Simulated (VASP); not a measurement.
# TaV2 (Fd-3m) in VASP: further runs

Runs on TaV2. Level: PBEsol. Tasks: single point, relaxation of cell and atoms.

Everything below comes from runs of VASP 6.6.1. Logs are shortened: lines on timing, memory, paths and dates and some standing lists are left out, and cuts for length are marked.

## Step 1: The cell of the first run

It takes space group Fd-3m (No. 227, cubic). The conventional cell has a = 7.051 Å, b = 7.051 Å, c = 7.051 Å, α = 90.00°, β = 90.00°, γ = 90.00°. Ta (site symmetry -43m) has 12 V at 2.92 Å and 4 Ta at 3.05 Å within 3.9 Å. V (site symmetry -3m) has 6 V at 2.49 Å and 6 Ta at 2.92 Å within 3.3 Å.

## Step 2: Single point, PBEsol

The input, INCAR:

```
PREC = Accurate
ENCUT = 520
EDIFF = 1E-7
ISMEAR = 0
SIGMA = 0.1
LREAL = False
LASPH = True
NELM = 60
ALGO = Fast
ISIF = 2
LWAVE = False
LCHARG = True
GGA = PS
LELF = True
LVHAR = True
NBANDS = 46
```

The input, KPOINTS:

```
Automatic mesh
0
Gamma
  8 8 8
```

The input, POSCAR:

```
TaV2
1.0
    0.0000000000      3.5253688935      3.5253688935
    3.5253688935      0.0000000000      3.5253688935
    3.5253688935      3.5253688935      0.0000000000
Ta V
2 4
Direct
    0.5000000000      0.5000000000      0.5000000000
    0.7500000000      0.7500000000      0.7500000000
    0.1250000000      0.1250000000      0.1250000000
    0.6250000000      0.1250000000      0.1250000000
    0.1250000000      0.1250000000      0.6250000000
    0.1250000000      0.6250000000      0.1250000000
```

Potentials or basis: VASP PAW PBE potentials, release 64 (Ta_pv, V_sv).

Started as:

```sh
cat potpaw_PBE.64/Ta_pv/POTCAR potpaw_PBE.64/V_sv/POTCAR > POTCAR
mpirun -np 1 vasp_std > vasp.out
```

OUTCAR:

```text
PREC = Accurate
   ENCUT = 520
   EDIFF = 1E-7
   ISMEAR = 0
   LREAL = False
   LASPH = True
   NELM = 60
   ISIF = 2
   GGA = PS

 ion  position               nearest neighbor table
   1  0.500  0.500  0.500-   3 2.92   3 2.92   3 2.92   4 2.92   6 2.92   5 2.92   6 2.92   5 2.92
                             4 2.92   4 2.92   5 2.92   6 2.92   2 3.05   2 3.05   2 3.05   2 3.05
   2  0.750  0.750  0.750-   3 2.92   4 2.92   6 2.92   3 2.92   3 2.92   6 2.92   4 2.92   4 2.92
                             5 2.92   5 2.92   5 2.92   6 2.92   1 3.05   1 3.05   1 3.05   1 3.05
   3  0.125  0.125  0.125-   4 2.49   5 2.49   6 2.49   5 2.49   6 2.49   4 2.49   1 2.92   2 2.92
                             1 2.92   2 2.92   1 2.92   2 2.92
   4  0.625  0.125  0.125-   3 2.49   5 2.49   6 2.49   3 2.49   5 2.49   6 2.49   1 2.92   2 2.92
                             2 2.92   1 2.92   2 2.92   1 2.92
   5  0.125  0.125  0.625-   3 2.49   3 2.49   4 2.49   6 2.49   6 2.49   4 2.49   1 2.92   2 2.92
                             1 2.92   2 2.92   1 2.92   2 2.92
   6  0.125  0.625  0.125-   3 2.49   5 2.49   3 2.49   4 2.49   5 2.49   4 2.49   1 2.92   2 2.92
                             1 2.92   2 2.92   1 2.92   2 2.92

  LATTYP: Found a face centered cubic cell.
 ALAT       =     7.0507377870

  Lattice vectors:

 A1 = (   0.0000000000,   3.5253688935,   3.5253688935)
 A2 = (   3.5253688935,   0.0000000000,   3.5253688935)
 A3 = (   3.5253688935,   3.5253688935,   0.0000000000)

Analysis of symmetry for initial positions (statically):
=====================================================================
 Subroutine PRICEL returns:
 Original cell was already a primitive cell.

 Routine SETGRP: Setting up the symmetry group for a
 face centered cubic supercell.

 Subroutine GETGRP returns: Found 48 space group operations
 (whereof 24 operations were pure point group operations)
 out of a pool of 48 trial point group operations.

The static configuration has the point symmetry T_d .
 The point group associated with its full space group is O_h .

Analysis of symmetry for dynamics (positions and initial velocities):
=====================================================================
 Subroutine PRICEL returns:
 Original cell was already a primitive cell.

 Routine SETGRP: Setting up the symmetry group for a
 face centered cubic supercell.

 Subroutine GETGRP returns: Found 48 space group operations
 (whereof 24 operations were pure point group operations)
 out of a pool of 48 trial point group operations.

The dynamic configuration has the point symmetry T_d .
 The point group associated with its full space group is O_h .

 Subroutine INISYM returns: Found 48 space group operations
 (whereof 24 operations are pure point group operations),
 and found     1 'primitive' translations

----------------------------------------------------------------------------------------

                                     Primitive cell

  volume of cell :      87.6282

  direct lattice vectors                    reciprocal lattice vectors
     0.000000000  3.525368894  3.525368894    -0.141829129  0.141829129  0.141829129
     3.525368894  0.000000000  3.525368894     0.141829129 -0.141829129  0.141829129
     3.525368894  3.525368894  0.000000000     0.141829129  0.141829129 -0.141829129

  length of vectors
     4.985624502  4.985624502  4.985624502     0.245655258  0.245655258  0.245655258

  position of ions in fractional coordinates (direct lattice)
     0.500000000  0.500000000  0.500000000
     0.750000000  0.750000000  0.750000000
     0.125000000  0.125000000  0.125000000
     0.625000000  0.125000000  0.125000000
     0.125000000  0.125000000  0.625000000
     0.125000000  0.625000000  0.125000000

  ion indices of the primitive-cell ions
   primitive index   ion index
                 1           1
                 2           2
                 3           3
                 4           4
                 5           5
                 6           6

----------------------------------------------------------------------------------------

 KPOINTS: Automatic mesh

Automatic generation of k-mesh.
 Grid dimensions read from file:
 generate k-points for:    8    8    8

 Generating k-lattice:

  Cartesian coordinates                     Fractional coordinates (reciprocal lattice)
    -0.017728641  0.017728641  0.017728641     0.125000000  0.000000000  0.000000000
     0.017728641 -0.017728641  0.017728641     0.000000000  0.125000000  0.000000000
     0.017728641  0.017728641 -0.017728641     0.000000000  0.000000000  0.125000000

  Length of vectors
     0.030706907  0.030706907  0.030706907

  Shift w.r.t. Gamma in fractional coordinates (k-lattice)
     0.000000000  0.000000000  0.000000000

 Subroutine IBZKPT returns following result:
 ===========================================

 Found     29 irreducible k-points:

 Following reciprocal coordinates:
            Coordinates               Weight
  0.000000  0.000000  0.000000      1.000000
  0.125000  0.000000  0.000000      8.000000
  0.250000  0.000000  0.000000      8.000000
  0.375000  0.000000  0.000000      8.000000
  0.500000  0.000000  0.000000      4.000000
  0.125000  0.125000  0.000000      6.000000
[... 16 lines left out ...]
  0.500000  0.250000  0.125000     48.000000
 -0.375000  0.250000  0.125000     24.000000
 [... further k-points ...]
   k-points           NKPTS =     29   k-points in BZ     NKDIM =     29   number of bands    NBANDS=     46
   number of dos      NEDOS =    301   number of ions     NIONS =      6
   total plane-waves  NPLWV =  64000
   dimension x,y,z NGX =    40 NGY =   40 NGZ =   40
   dimension x,y,z NGXF=    80 NGYF=   80 NGZF=   80
   ions per type =               2   4
   NGX,Y,Z   is equivalent  to a cutoff of  13.34, 13.34, 13.34 a.u.
   NGXF,Y,Z  is equivalent  to a cutoff of  26.68, 26.68, 26.68 a.u.
 SYSTEM =  unknown system
   PREC   = accura    normal or accurate (medium, high low for compatibility)
   ISTART =      0    job   : 0-new  1-cont  2-samecut
   ICHARG =      2    charge: 1-file 2-atom 10-const
   ISPIN  =      1    spin polarized calculation?
   LNONCOLLINEAR =      F non collinear calculations
   LSORBIT =      F    spin-orbit coupling
   LASPH  =      T    aspherical Exc in radial PAW
   ENCUT  =  520.0 eV  38.22 Ry    6.18 a.u.   9.27  9.27  9.27*2*pi/ulx,y,z
   NELM   =     60;   NELMIN=  2; NELMDL= -5     # of ELM steps
   EDIFF  = 0.1E-06   stopping-criterion for ELM
   LREAL  =      F    real-space projection
   EDIFFG = 0.1E-05   stopping-criterion for IOM
   NSW    =      0    number of steps for IOM
   IBRION =     -1    ionic relax: 0-MD 1-quasi-New 2-CG
   NFREE  =      0    steps in history (QN), initial steepest desc. (CG)
   ISIF   =      2    stress and relaxation
   ISYM   =      2    0-nonsym 1-usesym 2-fastsym
   POTIM  = 0.5000    time-step for ionic-motion
   TEBEG  =    0.0;   TEEND  =   0.0 temperature during run
   PSTRESS=    0.0 pullay stress
   NELECT =      74.0000    total number of electrons
   NUPDOWN=      -1.0000    fix difference up-down
   EMIN   =  10.00;   EMAX   =-10.00  energy-range for DOS
   EFERMI =   0.00;   METHOD = LEGACY
   ISMEAR =     0;   SIGMA  =   0.10  broadening in eV -4-tet -1-fermi 0-gaus
   EFERMI_NEDOS =   21; number of points for ismear=-14 and -15
   IALGO  =     68    algorithm
   IMIX   =      4    mixing-type and parameters
     AMIX     =   0.40;   BMIX     =  1.00
     AMIX_MAG =   1.60;   BMIX_MAG =  1.00
  volume/ion in A,a.u.               =      14.60        98.56
  Fermi-wavevector in a.u.,A,eV,Ry     =   1.547406  2.924173 32.578663  2.394464
  Thomas-Fermi vector in A             =   2.652504
   LORBIT       =      0    0 simple, 1 ext, 2 COOP (PROOUT), +10 PAW based schemes
   GGA     = PS    functional components
   LHFCALC =     F    Hartree Fock is set to
   AEXX    =    0.0000 exact exchange contribution
   IVDW    =     0    specifies the selected vdW correction
   LEPSILON=     F    determine dielectric tensor
   LRPA    =     F    only Hartree local field effects (RPA)
 non-spin polarized calculation
 RMM-DIIS sequential band-by-band and
 Gauss-broadening in eV      SIGMA  =   0.10
  energy-cutoff  :      520.00
  volume of cell :       87.63
 maximum number of plane-waves:      2397
 NGX is ok and might be reduce to    40
   NGX = 19   NGY = 19   NGZ = 19

 number of electron      73.9999990 magnetization

 Free energy of the ion-electron system (eV)
  ---------------------------------------------------
  ext. energy  EPLUGINS =         0.00000000
  ---------------------------------------------------
  free energy    TOTEN  =       -64.31039126 eV

  energy without entropy =      -64.25547182  energy(sigma->0) =      -64.28293154

 E-fermi :   7.9449     XC(G=0): -13.0691

 val. band max:        7.9380063533   @ k =   0.5000   0.2500   0.0000
 cond. band min:       7.9461235639   @ k =   0.3750   0.0000   0.0000
 fundamental gap:      0.0081172106
 Fermi energy:         7.9448970662

 k-point     1 :       0.0000    0.0000    0.0000
  band No.  band energies     occupation
      1     -55.2634      2.00000
      2     -54.9932      2.00000
      3     -54.9932      2.00000
      4     -54.9932      2.00000
      5     -30.0379      2.00000
      6     -29.4301      2.00000
[... 38 lines left out ...]
     45      10.4246      0.00000
     46      11.0361      0.00000

 k-point     2 :       0.1250    0.0000    0.0000
  band No.  band energies     occupation
      1     -55.2559      2.00000
      2     -55.0011      2.00000
      3     -54.9933      2.00000
      4     -54.9933      2.00000
      5     -30.0049      2.00000
      6     -29.4198      2.00000
[... 38 lines left out ...]
     45      10.4554      0.00000
     46      10.4554      0.00000

 k-point     3 :       0.2500    0.0000    0.0000
  band No.  band energies     occupation
      1     -55.2357      2.00000
      2     -55.0223      2.00000
      3     -54.9933      2.00000
      4     -54.9933      2.00000
      5     -29.9207      2.00000
      6     -29.3820      2.00000
[... 1018 lines left out ...]
     45      10.6317      0.00000
     46      10.9784      0.00000

 k-point    24 :      -0.3750    0.2500    0.1250
  band No.  band energies     occupation
      1     -55.1776      2.00000
      2     -55.0821      2.00000
      3     -54.9936      2.00000
      4     -54.9935      2.00000
      5     -29.7014      2.00000
      6     -29.3564      2.00000
[... 38 lines left out ...]
     45      10.7459      0.00000
     46      10.8874      0.00000

 [... further k-points ...]

------------------------ aborting loop because EDIFF is reached ----------------------------------------

  FORCE on cell =-STRESS in cart. coord.  units (eV):
  Direction    XX          YY          ZZ          XY          YZ          ZX
  --------------------------------------------------------------------------------------
  -------------------------------------------------------------------------------------
  Total        0.0880649      0.0880649      0.0880649     -0.0000000     -0.0000000     -0.0000000
  in kB        1.6101634      1.6101634      1.6101634     -0.0000000     -0.0000000     -0.0000000
  external PRESSURE =       1.6101634 kB  Pullay stress =       0.0000000 kB

 VOLUME and BASIS-vectors are now :
 -----------------------------------------------------------------------------
  energy-cutoff  :      520.00
  volume of cell :       87.63
      direct lattice vectors                 reciprocal lattice vectors
     0.000000000  3.525368894  3.525368894    -0.141829129  0.141829129  0.141829129
     3.525368894  0.000000000  3.525368894     0.141829129 -0.141829129  0.141829129
     3.525368894  3.525368894  0.000000000     0.141829129  0.141829129 -0.141829129

 POSITION                                       TOTAL-FORCE (eV/Angst)
 -----------------------------------------------------------------------------------
      3.52537      3.52537      3.52537        -0.000000     -0.000000      0.000000
      5.28805      5.28805      5.28805         0.000000      0.000000      0.000000
      0.88134      0.88134      0.88134         0.000000     -0.000000     -0.000000
      0.88134      2.64403      2.64403         0.000000     -0.000000     -0.000000
      2.64403      2.64403      0.88134         0.000000     -0.000000     -0.000000
      2.64403      0.88134      2.64403         0.000000     -0.000000     -0.000000
 -----------------------------------------------------------------------------------
    total drift:                                0.000000     -0.000000      0.000000

  FREE ENERGIE OF THE ION-ELECTRON SYSTEM (eV)
  ---------------------------------------------------
  free  energy   TOTEN  =       -64.3103912559 eV

  energy  without entropy=      -64.2554718157  energy(sigma->0) =      -64.28293154
```

Run time: 2.1 min. Hardware: 1 thread of Oxide Virtual Turin-like, shared host; peak memory 0.26 GiB.

Results:

```yaml
Free_energy: -64.3104 eV
Pressure: 0.2 GPa
Band_gap_on_the_k_mesh: zero (bands 37 and 38 overlap by 0.30 eV)
```

Caveat: the PAW data sets were made with another functional, which shifts forces and pressure a little; spin-orbit coupling is left out, which moves the levels of the heavy elements.

## Step 3: Relaxation of cell and atoms, PBEsol

This run uses another cell than the first one, of 15.12 Å³/atom.

The input, INCAR:

```
SYSTEM = TaV2
PREC = Accurate
ENCUT = 600
EDIFF = 1E-6
ISMEAR = 0
SIGMA = 0.1
LREAL = .False.
LASPH = .True.
NELM = 80
ALGO = Fast
ISIF = 3
LWAVE = .False.
LCHARG = .False.
GGA = PS
IBRION = 2
NSW = 70
EDIFFG = -0.005
```

The input, KPOINTS:

```
regular mesh
0
Gamma
  8 8 8
  0 0 0
```

Changes to POSCAR since step 2:

```diff
@@ -2,5 +2,5 @@
 1.0
-    0.0000000000      3.5253688935      3.5253688935
-    3.5253688935      0.0000000000      3.5253688935
-    3.5253688935      3.5253688935      0.0000000000
+    0.0000000000      3.5666641413      3.5666641413
+    3.5666641413      0.0000000000      3.5666641413
+    3.5666641413      3.5666641413      0.0000000000
 Ta V
```

Potentials or basis: VASP PAW PBE potentials, release 64 (Ta_pv, V_sv).

Started as:

```sh
cat potpaw_PBE.64/Ta_pv/POTCAR potpaw_PBE.64/V_sv/POTCAR > POTCAR
mpirun -np 1 vasp_std > vasp.out
```

Wall time 6.5 min (1 thread of Oxide Virtual Turin-like, shared host); peak memory 0.29 GiB.

The run converged. Its results:

```
Free energy                           : -64.3126 eV
Relaxed volume                        : 14.61 Å³/atom
Relaxed cell                          : a = 4.986 Å, b = 4.986 Å, c = 4.986 Å, α = 60.00°, β = 60.00°, γ = 60.00°
Space group after relaxing (to 0.1 Å) : Fd-3m (No. 227)
Energy gained by relaxing             : 11.1 meV/atom
Ionic steps                           : 4
Pressure after relaxing               : 0.0 GPa
Band gap on the k mesh                : zero (bands 37 and 38 overlap by 0.30 eV)
```

The path:
```
step  energy change (eV)  largest force (eV/Å)  pressure (GPa)  volume (Å³)
   1              0.0000                0.0000           -6.71        90.74
   2              0.1393                0.0000           13.90        82.68
   3             -0.0665                0.0000           -0.09        87.72
   4             -0.0665                0.0000            0.03        87.66
```

Final structure:
```yaml
crystal:
  lattice:
    - [0.00000, 3.52582, 3.52582]
    - [3.52582, 0.00000, 3.52582]
    - [3.52582, 3.52582, 0.00000]
  atoms:
    - { symbol: Ta, position: [0.50000, 0.50000, 0.50000] }
    - { symbol: Ta, position: [0.75000, 0.75000, 0.75000] }
    - { symbol: V, position: [0.12500, 0.12500, 0.12500] }
    - { symbol: V, position: [0.62500, 0.12500, 0.12500] }
    - { symbol: V, position: [0.12500, 0.12500, 0.62500] }
    - { symbol: V, position: [0.12500, 0.62500, 0.12500] }
```

Levels at points of the mesh, in eV from the Fermi level:
```csv
k point,band 35,band 36,band 37,band 38,band 39,band 40
"(0.00, 0.00, 0.00)",0.13,0.13,0.13,1.43,1.43,1.43
"(0.50, 0.00, 0.00)",-0.45,-0.03,-0.03,0.09,1.61,1.61
"(0.50, 0.50, 0.00)",-0.58,-0.58,-0.11,-0.11,0.66,0.66
```

Caveat: the PAW data sets were made with another functional, which shifts forces and pressure a little; spin-orbit coupling is left out, which moves the levels of the heavy elements.
